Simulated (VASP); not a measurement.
# AlInSb2 (P-4m2) in VASP: a series of runs

AlInSb2 is run at these levels: r2SCAN; tasks: single point.

Everything below comes from runs of VASP 6.6.1. Logs are shortened: lines on timing, memory, paths and dates and some standing lists are left out, and cuts for length are marked.

### 1 The cell of the first run

It takes space group P-4m2 (No. 115, tetragonal). The conventional cell has a = 4.757 Å, b = 4.757 Å, c = 5.697 Å, α = 90.00°, β = 90.00°, γ = 90.00°. Al (site symmetry -4m2) has 4 Sb at 2.72 Å within 3.6 Å. In (site symmetry -4m2) has 4 Sb at 2.82 Å within 3.7 Å. Sb (site symmetry 2mm) has 2 Al at 2.72 Å and 2 In at 2.82 Å within 3.6 Å.

### 2 Single point, r2SCAN

File POSCAR:

```
AlInSb2
1.0
    4.7570111222      0.0000000000      0.0000000000
    0.0000000000      4.7570111222      0.0000000000
    0.0000000000      0.0000000000      5.6969075175
Al In Sb
1 1 2
Direct
    0.0000000000      0.0000000000      0.0000000000
    0.5000000000      0.5000000000      0.5000000000
    0.0000000000      0.5000000000      0.2333653700
    0.5000000000      0.0000000000      0.7666346300
```

File INCAR.step1:

```
SYSTEM = AlInSb2
  ALGO = Normal
  EDIFF = 1E-4
  ENCUT = 520
  GGA = PE
  ISMEAR = 0
  LASPH = .TRUE.
  LCHARG = .FALSE.
  LREAL = .FALSE.
  LWAVE = .TRUE.
  NBANDS = 21
  NELM = 60
  PREC = Accurate
  SIGMA = 0.05
```

File INCAR.step2:

```
SYSTEM = AlInSb2
  ALGO = Normal
  EDIFF = 1E-7
  ENCUT = 520
  ISIF = 2
  ISMEAR = 0
  ISTART = 1
  LASPH = .TRUE.
  LCHARG = .TRUE.
  LELF = .TRUE.
  LMIXTAU = .TRUE.
  LREAL = .FALSE.
  LVHAR = .TRUE.
  LWAVE = .FALSE.
  METAGGA = R2SCAN
  NBANDS = 21
  NELM = 60
  PREC = Accurate
  SIGMA = 0.05
```

File KPOINTS:

```
k-points
0
G
  8 8 6
  0 0 0
```

Potentials or basis: VASP PAW PBE potentials, release 64 (Al, In_d, Sb).

Command:

```sh
> cat potpaw_PBE.64/Al/POTCAR potpaw_PBE.64/In_d/POTCAR potpaw_PBE.64/Sb/POTCAR > POTCAR
> cp INCAR.step1 INCAR
> mpirun -np 1 vasp_std > vasp.out
> cp INCAR.step2 INCAR
> mpirun -np 1 vasp_std > vasp.out
```

OUTCAR:

```text
SYSTEM = AlInSb2
   EDIFF = 1E-7
   ENCUT = 520
   ISIF = 2
   ISMEAR = 0
   ISTART = 1
   LASPH = .TRUE.
   LREAL = .FALSE.
   METAGGA = R2SCAN
   NELM = 60
   PREC = Accurate

 ion  position               nearest neighbor table
   1  0.000  0.000  0.000-   3 2.72   4 2.72   3 2.72   4 2.72
   2  0.500  0.500  0.500-   3 2.82   4 2.82   4 2.82   3 2.82
   3  0.000  0.500  0.233-   1 2.72   1 2.72   2 2.82   2 2.82
   4  0.500  0.000  0.767-   1 2.72   1 2.72   2 2.82   2 2.82

  LATTYP: Found a simple tetragonal cell.
 ALAT       =     4.7570111222
 C/A-ratio  =     1.1975812903

  Lattice vectors:

 A1 = (   4.7570111222,   0.0000000000,   0.0000000000)
 A2 = (   0.0000000000,   4.7570111222,   0.0000000000)
 A3 = (   0.0000000000,   0.0000000000,   5.6969075175)

Analysis of symmetry for initial positions (statically):
=====================================================================
 Subroutine PRICEL returns:
 Original cell was already a primitive cell.

 Routine SETGRP: Setting up the symmetry group for a
 simple tetragonal supercell.

 Subroutine GETGRP returns: Found  8 space group operations
 (whereof  8 operations were pure point group operations)
 out of a pool of 16 trial point group operations.

The static configuration has the point symmetry D_2d.

Analysis of symmetry for dynamics (positions and initial velocities):
=====================================================================
 Subroutine PRICEL returns:
 Original cell was already a primitive cell.

 Routine SETGRP: Setting up the symmetry group for a
 simple tetragonal supercell.

 Subroutine GETGRP returns: Found  8 space group operations
 (whereof  8 operations were pure point group operations)
 out of a pool of 16 trial point group operations.

The dynamic configuration has the point symmetry D_2d.

 Subroutine INISYM returns: Found  8 space group operations
 (whereof  8 operations are pure point group operations),
 and found     1 'primitive' translations

----------------------------------------------------------------------------------------

                                     Primitive cell

  volume of cell :     128.9162

  direct lattice vectors                    reciprocal lattice vectors
     4.757011122  0.000000000  0.000000000     0.210216032  0.000000000  0.000000000
     0.000000000  4.757011122  0.000000000     0.000000000  0.210216032  0.000000000
     0.000000000  0.000000000  5.696907517     0.000000000  0.000000000  0.175533831

  length of vectors
     4.757011122  4.757011122  5.696907517     0.210216032  0.210216032  0.175533831

  position of ions in fractional coordinates (direct lattice)
     0.000000000  0.000000000  0.000000000
     0.500000000  0.500000000  0.500000000
     0.000000000  0.500000000  0.233365370
     0.500000000  0.000000000  0.766634630

  ion indices of the primitive-cell ions
   primitive index   ion index
                 1           1
                 2           2
                 3           3
                 4           4

----------------------------------------------------------------------------------------

 KPOINTS: k-points

Automatic generation of k-mesh.
 Grid dimensions read from file:
 generate k-points for:    8    8    6

 Generating k-lattice:

  Cartesian coordinates                     Fractional coordinates (reciprocal lattice)
     0.026277004  0.000000000  0.000000000     0.125000000  0.000000000  0.000000000
     0.000000000  0.026277004  0.000000000     0.000000000  0.125000000  0.000000000
     0.000000000  0.000000000  0.029255638     0.000000000  0.000000000  0.166666667

  Length of vectors
     0.026277004  0.026277004  0.029255638

  Shift w.r.t. Gamma in fractional coordinates (k-lattice)
     0.000000000  0.000000000  0.000000000

 Subroutine IBZKPT returns following result:
 ===========================================

 Found     60 irreducible k-points:

 Following reciprocal coordinates:
            Coordinates               Weight
  0.000000  0.000000  0.000000      1.000000
  0.125000  0.000000  0.000000      4.000000
  0.250000  0.000000  0.000000      4.000000
  0.375000  0.000000  0.000000      4.000000
  0.500000  0.000000  0.000000      2.000000
  0.125000  0.125000  0.000000      4.000000
[... 16 lines left out ...]
  0.375000  0.125000  0.166667     16.000000
  0.500000  0.125000  0.166667      8.000000
 [... further k-points ...]
   k-points           NKPTS =     60   k-points in BZ     NKDIM =     60   number of bands    NBANDS=     21
   number of dos      NEDOS =    301   number of ions     NIONS =      4
   total plane-waves  NPLWV =  54432
   dimension x,y,z NGX =    36 NGY =   36 NGZ =   42
   dimension x,y,z NGXF=    72 NGYF=   72 NGZF=   84
   ions per type =               1   1   2
   NGX,Y,Z   is equivalent  to a cutoff of  12.58, 12.58, 12.26 a.u.
   NGXF,Y,Z  is equivalent  to a cutoff of  25.16, 25.16, 24.51 a.u.
 SYSTEM =  AlInSb2
   PREC   = accura    normal or accurate (medium, high low for compatibility)
   ISTART =      1    job   : 0-new  1-cont  2-samecut
   ICHARG =      0    charge: 1-file 2-atom 10-const
   ISPIN  =      1    spin polarized calculation?
   LNONCOLLINEAR =      F non collinear calculations
   LSORBIT =      F    spin-orbit coupling
   LASPH  =      T    aspherical Exc in radial PAW
   ENCUT  =  520.0 eV  38.22 Ry    6.18 a.u.   8.84  8.84 10.59*2*pi/ulx,y,z
   NELM   =     60;   NELMIN=  2; NELMDL=  0     # of ELM steps
   EDIFF  = 0.1E-06   stopping-criterion for ELM
   LREAL  =      F    real-space projection
   EDIFFG = 0.1E-05   stopping-criterion for IOM
   NSW    =      0    number of steps for IOM
   IBRION =     -1    ionic relax: 0-MD 1-quasi-New 2-CG
   NFREE  =      0    steps in history (QN), initial steepest desc. (CG)
   ISIF   =      2    stress and relaxation
   ISYM   =      2    0-nonsym 1-usesym 2-fastsym
   POTIM  = 0.5000    time-step for ionic-motion
   TEBEG  =    0.0;   TEEND  =   0.0 temperature during run
   PSTRESS=    0.0 pullay stress
   NELECT =      26.0000    total number of electrons
   NUPDOWN=      -1.0000    fix difference up-down
   EMIN   =  10.00;   EMAX   =-10.00  energy-range for DOS
   EFERMI =   0.00;   METHOD = LEGACY
   ISMEAR =     0;   SIGMA  =   0.05  broadening in eV -4-tet -1-fermi 0-gaus
   EFERMI_NEDOS =   21; number of points for ismear=-14 and -15
   IALGO  =     38    algorithm
   IMIX   =      4    mixing-type and parameters
     AMIX     =   0.40;   BMIX     =  1.00
     AMIX_MAG =   1.60;   BMIX_MAG =  1.00
  volume/ion in A,a.u.               =      32.23       217.49
  Fermi-wavevector in a.u.,A,eV,Ry     =   0.960056  1.814244 12.540604  0.921708
  Thomas-Fermi vector in A             =   2.089307
   LORBIT       =      0    0 simple, 1 ext, 2 COOP (PROOUT), +10 PAW based schemes
   METAGGA = R2SCAN    functional components
   LHFCALC =     F    Hartree Fock is set to
   AEXX    =    0.0000 exact exchange contribution
   IVDW    =     0    specifies the selected vdW correction
   LEPSILON=     F    determine dielectric tensor
   LRPA    =     F    only Hartree local field effects (RPA)
 non-spin polarized calculation
 Gauss-broadening in eV      SIGMA  =   0.05
  energy-cutoff  :      520.00
  volume of cell :      128.92
 maximum number of plane-waves:      3504
 NGX is ok and might be reduce to    36
   NGX = 17   NGY = 17   NGZ = 21

 number of electron      26.0000004 magnetization

 Free energy of the ion-electron system (eV)
  ---------------------------------------------------
  ext. energy  EPLUGINS =         0.00000000
  ---------------------------------------------------
  free energy    TOTEN  =       -81.45428856 eV

  energy without entropy =      -81.45428856  energy(sigma->0) =      -81.45428856

 E-fermi :   5.0034     XC(G=0):  -9.0924

 val. band max:        4.7398793455   @ k =   0.0000   0.0000   0.0000
 cond. band min:       5.2253540277   @ k =   0.0000   0.0000   0.1667
 fundamental gap:      0.4854746822
 Fermi energy:         5.0033646924

 k-point     1 :       0.0000    0.0000    0.0000
  band No.  band energies     occupation
      1     -10.3833      2.00000
      2     -10.3309      2.00000
      3     -10.3309      2.00000
      4     -10.2776      2.00000
      5     -10.2345      2.00000
      6      -6.3873      2.00000
[... 13 lines left out ...]
     20      11.2164      0.00000
     21      11.5489      0.00000

 k-point     2 :       0.1250    0.0000    0.0000
  band No.  band energies     occupation
      1     -10.3805      2.00000
      2     -10.3337      2.00000
      3     -10.3306      2.00000
      4     -10.2763      2.00000
      5     -10.2355      2.00000
      6      -6.2975      2.00000
[... 13 lines left out ...]
     20      11.1672      0.00000
     21      11.6829      0.00000

 k-point     3 :       0.2500    0.0000    0.0000
  band No.  band energies     occupation
      1     -10.3741      2.00000
      2     -10.3402      2.00000
      3     -10.3301      2.00000
      4     -10.2731      2.00000
      5     -10.2378      2.00000
      6      -6.0353      2.00000
[... 13 lines left out ...]
     20      10.7634      0.00000
     21      11.5100      0.00000

 k-point     4 :       0.3750    0.0000    0.0000
  band No.  band energies     occupation
      1     -10.3686      2.00000
      2     -10.3459      2.00000
      3     -10.3296      2.00000
      4     -10.2697      2.00000
      5     -10.2401      2.00000
      6      -5.6259      2.00000
[... 13 lines left out ...]
     20      10.3448      0.00000
     21      10.7824      0.00000

 k-point     5 :       0.5000    0.0000    0.0000
  band No.  band energies     occupation
      1     -10.3668      2.00000
      2     -10.3479      2.00000
      3     -10.3294      2.00000
      4     -10.2681      2.00000
      5     -10.2410      2.00000
      6      -5.1632      2.00000
[... 13 lines left out ...]
     20      10.2382      0.00000
     21      10.3941      0.00000
[... 382 lines left out ...]
     20      10.5091      0.00000
     21      11.2484      0.00000

 k-point    22 :       0.2500    0.1250    0.1667
  band No.  band energies     occupation
      1     -10.3729      2.00000
      2     -10.3432      2.00000
      3     -10.3282      2.00000
      4     -10.2719      2.00000
      5     -10.2388      2.00000
      6      -5.8568      2.00000
[... 13 lines left out ...]
     20       9.8033      0.00000
     21      11.2303      0.00000

 k-point    23 :       0.3750    0.1250    0.1667
  band No.  band energies     occupation
      1     -10.3686      2.00000
      2     -10.3487      2.00000
      3     -10.3263      2.00000
      4     -10.2688      2.00000
      5     -10.2412      2.00000
      6      -5.4711      2.00000
[... 13 lines left out ...]
     20      10.1902      0.00000
     21      10.8863      0.00000

 k-point    24 :       0.5000    0.1250    0.1667
  band No.  band energies     occupation
      1     -10.3674      2.00000
      2     -10.3506      2.00000
      3     -10.3254      2.00000
      4     -10.2674      2.00000
      5     -10.2422      2.00000
      6      -5.0553      2.00000
[... 13 lines left out ...]
     20      10.8348      0.00000
     21      10.8402      0.00000

 [... further k-points ...]
[... 5 lines left out ...]
  --------------------------------------------------------------------------------------
  -------------------------------------------------------------------------------------
  Total       -1.6123404     -1.6123404      1.9597474      0.0000000      0.0000000      0.0000000
  in kB      -20.0382517    -20.0382517     24.3558440      0.0000000      0.0000000      0.0000000
  external PRESSURE =      -5.2402198 kB  Pullay stress =       0.0000000 kB

 VOLUME and BASIS-vectors are now :
 -----------------------------------------------------------------------------
  energy-cutoff  :      520.00
  volume of cell :      128.92
      direct lattice vectors                 reciprocal lattice vectors
     4.757011122  0.000000000  0.000000000     0.210216032  0.000000000  0.000000000
     0.000000000  4.757011122  0.000000000     0.000000000  0.210216032  0.000000000
     0.000000000  0.000000000  5.696907517     0.000000000  0.000000000  0.175533831

 POSITION                                       TOTAL-FORCE (eV/Angst)
 -----------------------------------------------------------------------------------
      0.00000      0.00000      0.00000         0.000000      0.000000     -0.000000
      2.37851      2.37851      2.84845        -0.000000      0.000000     -0.000000
      0.00000      2.37851      1.32946         0.000000      0.000000     -0.168112
      2.37851      0.00000      4.36745         0.000000      0.000000      0.168112
 -----------------------------------------------------------------------------------
    total drift:                                0.000000      0.000000      0.000000

  FREE ENERGIE OF THE ION-ELECTRON SYSTEM (eV)
  ---------------------------------------------------
  free  energy   TOTEN  =       -81.4542885626 eV

  energy  without entropy=      -81.4542885626  energy(sigma->0) =      -81.45428856
```

Wall time 3.9 min (1 thread of Intel Xeon 6975P-C (Granite Rapids), shared host); peak memory 0.36 GiB.

What came out:

```
Free energy            : -81.4543 eV
Pressure               : -0.5 GPa
Largest force          : 0.168 eV/Å
Band gap on the k mesh : 0.49 eV, indirect (least direct gap 0.60 eV)
```

Forces on the atoms (eV/Å):
```
Al   0.000  0.000  0.000
In   0.000  0.000  0.000
Sb   0.000  0.000 -0.168
Sb   0.000  0.000  0.168
```

Levels at points of the mesh, in eV from the valence-band top:
| k point | band 11 | band 12 | band 13 | band 14 | band 15 | band 16 |
| --- | --- | --- | --- | --- | --- | --- |
| (0.00, 0.00, 0.00) | -0.38 | -0.38 | 0.00 | 0.60 | 0.64 | 1.19 |
| (0.50, 0.00, 0.00) | -2.34 | -2.00 | -1.57 | 1.47 | 2.08 | 4.63 |
| (0.50, 0.50, 0.00) | -2.06 | -2.06 | -1.85 | 1.53 | 1.74 | 1.74 |
| (0.00, 0.00, 0.50) | -2.26 | -1.74 | -1.74 | 0.86 | 1.01 | 3.10 |
| (0.50, 0.00, 0.50) | -1.38 | -0.78 | -0.56 | 0.67 | 0.75 | 3.36 |
| (0.50, 0.50, 0.50) | -2.98 | -2.91 | -2.91 | 4.84 | 5.16 | 5.16 |

Caveat: the PAW data sets were made with another functional, which shifts forces and pressure a little; spin-orbit coupling is left out, which moves the levels of the heavy elements.

### 3 Single point, r2SCAN

File POSCAR:

```
AlInSb2
1.0
    4.2404641252      0.0000000000      0.0000000000
    0.0000000000      4.2404641252      0.0000000000
    0.0000000000      0.0000000000      7.1693654095
Al In Sb
1 1 2
Direct
    0.0000000000      0.0000000000      0.0000000000
    0.5000000000      0.5000000000      0.5000000000
    0.0000000000      0.5000000000      0.2333653700
    0.5000000000      0.0000000000      0.7666346300
```

File INCAR.step1:

```
PREC     = Accurate       # precision mode
ENCUT    = 520            # plane-wave cutoff, eV
ISMEAR   = 0              # smearing method
SIGMA    = 0.05           # smearing width, eV
LREAL    = False          # projectors in reciprocal space
LASPH    = True           # aspherical terms in the spheres
NELM     = 60             # most SCF steps
NBANDS   = 21             # bands
GGA      = PE             # functional
ALGO     = Normal         # electronic algorithm
EDIFF    = 1E-4           # SCF threshold, eV
LWAVE    = True           # write WAVECAR
LCHARG   = False          # write CHGCAR
```

File INCAR.step2:

```
PREC     = Accurate       # precision mode
ENCUT    = 520            # plane-wave cutoff, eV
EDIFF    = 1E-6           # SCF threshold, eV
ISMEAR   = 0              # smearing method
SIGMA    = 0.05           # smearing width, eV
LREAL    = False          # projectors in reciprocal space
LASPH    = True           # aspherical terms in the spheres
NELM     = 60             # most SCF steps
ALGO     = Normal         # electronic algorithm
ISIF     = 2              # what is computed and relaxed
LWAVE    = False          # write WAVECAR
LCHARG   = False          # write CHGCAR
METAGGA  = R2SCAN         # meta-GGA
LMIXTAU  = True         
NBANDS   = 21             # bands
ISTART   = 1
```

File KPOINTS:

```
Automatic mesh
0
Gamma
  8 8 6
```

Potentials or basis: VASP PAW PBE potentials, release 64 (Al, In_d, Sb).

Command:

```sh
> cat potpaw_PBE.64/Al/POTCAR potpaw_PBE.64/In_d/POTCAR potpaw_PBE.64/Sb/POTCAR > POTCAR
> cp INCAR.step1 INCAR
> mpirun -np 1 vasp_std > vasp.out
> cp INCAR.step2 INCAR
> mpirun -np 1 vasp_std > vasp.out
```

It took 3.3 min on 1 thread of Intel Xeon 6975P-C (Granite Rapids), shared host; peak memory 0.35 GiB.

Results (log left out):

| Property | Result |
| --- | --- |
| Free energy | -81.2986 eV |
| Pressure | -0.3 GPa |
| Largest force | 0.047 eV/Å |

Forces on the atoms (eV/Å):
```
Al   0.000  0.000  0.000
In   0.000  0.000  0.000
Sb   0.000  0.000  0.047
Sb   0.000  0.000 -0.047
```

Stress tensor (GPa, compression positive):
```
 2.57  0.00  0.00
 0.00  2.57  0.00
 0.00  0.00 -6.09
```

Levels at points of the mesh, in eV from the Fermi level:
| k point | band 10 | band 11 | band 12 | band 13 | band 14 | band 15 | band 16 | band 17 |
| --- | --- | --- | --- | --- | --- | --- | --- | --- |
| (0.00, 0.00, 0.00) | -1.99 | -1.26 | -0.03 | -0.03 | 0.19 | 1.84 | 2.16 | 2.88 |
| (0.50, 0.00, 0.00) | -3.75 | -3.50 | -1.00 | -0.42 | 2.69 | 2.73 | 3.62 | 3.74 |
| (0.50, 0.50, 0.00) | -3.10 | -2.86 | -2.86 | -2.81 | 0.23 | 0.86 | 0.86 | 1.29 |
| (0.00, 0.00, 0.50) | -1.53 | -1.53 | -0.99 | -0.99 | 1.97 | 2.42 | 2.86 | 2.90 |
| (0.50, 0.00, 0.50) | -2.04 | -2.04 | -0.99 | -0.37 | -0.01 | 0.58 | 3.28 | 4.14 |
| (0.50, 0.50, 0.50) | -3.42 | -3.37 | -3.13 | -3.13 | 2.36 | 2.86 | 3.02 | 3.02 |

Caveat: the PAW data sets were made with another functional, which shifts forces and pressure a little; spin-orbit coupling is left out, which moves the levels of the heavy elements.

[end of part 1 of 2]
